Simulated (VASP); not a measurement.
# CdTe: convergence, ion-clamped dielectric tensor

CdTe, F-43m (no. 216), 2 atoms in the cell. LDA, ion-clamped dielectric tensor and Born charges; PAW potentials Te, Cd (LDA set). VASP 6.6.1.

Wanted: ion-clamped dielectric constant, mean within 1 %; Born charges within 0.02 e.

Geometry: relaxed with this functional.

POSCAR:
```
CdTe
1.0
    0.0000000000      3.2105326748      3.2105326748
    3.2105326748      0.0000000000      3.2105326748
    3.2105326748      3.2105326748      0.0000000000
Te Cd
1 1
Direct
    0.7500000000      0.7500000000      0.7500000000
    0.0000000000      0.0000000000      0.0000000000
```

The series start from k mesh: 8x8x8; Plane-wave cutoff (eV): 360; SCF threshold (eV): 1e-8; Bands in all (NBANDS): default; Projectors in real space: False. Each series keeps the choices made before it, and each single choice may use up half of a tolerance.

## k mesh

| k mesh | Ion-clamped dielectric constant, mean | Born charges, largest deviation (e) | Time (s) |
|---|---|---|---|
| 4x4x4 | 44.2 | 1.445 | 17 |
| 6x6x6 | 18.37 | 0.343 | 37 |
| 8x8x8 | 12.64 | 0.107 | 64 |
| 10x10x10 | 10.73 | 0.039 | 150 |
| 14x14x14 | 9.582 | 0.005 | 284 |
| 16x16x16 (reference) | 9.398 | 0.000 | 328 |

Chosen: 16x16x16; the next looser run is off by more than half of the tolerance, so convergence isn't shown beyond this value.

## Plane-wave cutoff (eV)

| Plane-wave cutoff (eV) | Ion-clamped dielectric constant, mean | Born charges, largest deviation (e) | Time (s) |
|---|---|---|---|
| 220 | 9.361 | 0.063 | 169 |
| 280 | 9.407 | 0.002 | 368 |
| 320 | 9.407 | 0.002 | 375 |
| 360 | 9.398 | 0.002 | 328 |
| 440 (reference) | 9.383 | 0.000 | 313 |

Chosen: 280, the loosest value from which every tighter one stays within half of the tolerance.

## SCF threshold (eV)

| SCF threshold (eV) | Ion-clamped dielectric constant, mean | Born charges, largest deviation (e) | Time (s) |
|---|---|---|---|
| 0.0001 | 9.399 | 0.001 | 167 |
| 1e-5 | 9.406 | 0.001 | 230 |
| 1e-6 | 9.407 | 0.000 | 264 |
| 1e-7 | 9.407 | 0.000 | 262 |
| 1e-8 (reference) | 9.407 | 0.000 | 368 |

Chosen: 0.0001.

## Empty bands

| Empty bands | Ion-clamped dielectric constant, mean | Born charges, largest deviation (e) | SCF iterations | Time (s) |
|---|---|---|---|---|
| default | 9.399 | 0.000 | 66 | 167 |
| one | 9.395 | 0.000 | 71 | 144 |
| many | 9.407 | 0.001 | 64 | 561 |

Chosen: default; no other choice that stays within half of the tolerance saves 30 % of the time.

## Projectors in real space

| Projectors in real space | Ion-clamped dielectric constant, mean | Born charges, largest deviation (e) | SCF iterations | Time (s) |
|---|---|---|---|---|
| False | 9.399 | 0.000 | 66 | 167 |
| Auto | 9.399 | 0.000 | 66 | 452 |

Chosen: False.

## All choices together

| Input | Ion-clamped dielectric constant, mean | Born charges, largest deviation (e) | Time (s) |
|---|---|---|---|
| program defaults, k mesh 4x4x4 (naive) | 44.59 | 1.458 | 7.3 |
| chosen settings | 9.399 | 0.003 | 167 |
| reference settings throughout | 9.383 | 0.000 | 313 |

The chosen settings stay within the tolerance of the reference run, but the reference itself isn't shown to be converged in: k mesh.

## The input

INCAR:
```
SYSTEM = CdTe
  PREC = Accurate
  ENCUT = 280
  EDIFF = 1E-4
  ISMEAR = 0
  SIGMA = 0.02
  LREAL = .FALSE.
  LASPH = .TRUE.
  ALGO = Normal
  NELM = 120
  LWAVE = .FALSE.
  LCHARG = .FALSE.
  GGA = CA
  LEPSILON = .TRUE.
  KPAR = 2
```

KPOINTS:
```
Automatic mesh
0
Gamma
  16 16 16
  0 0 0
```

Commands:
```
cat potpaw_LDA.64/Te/POTCAR potpaw_LDA.64/Cd/POTCAR > POTCAR
mpirun -np 2 vasp_std > vasp.out
```

Limits: differences of forces, stresses or dipoles magnify SCF noise, so a threshold of 1e-7 eV is safer than a looser one that happens to pass; the cell was relaxed beforehand at a higher cutoff and on a dense mesh; whether these settings would do for relaxing it wasn't tried.

The chosen input took VASP 6.6.1 167 s on 2 cores (Intel Xeon 6975P-C (Granite Rapids)), a shared host.
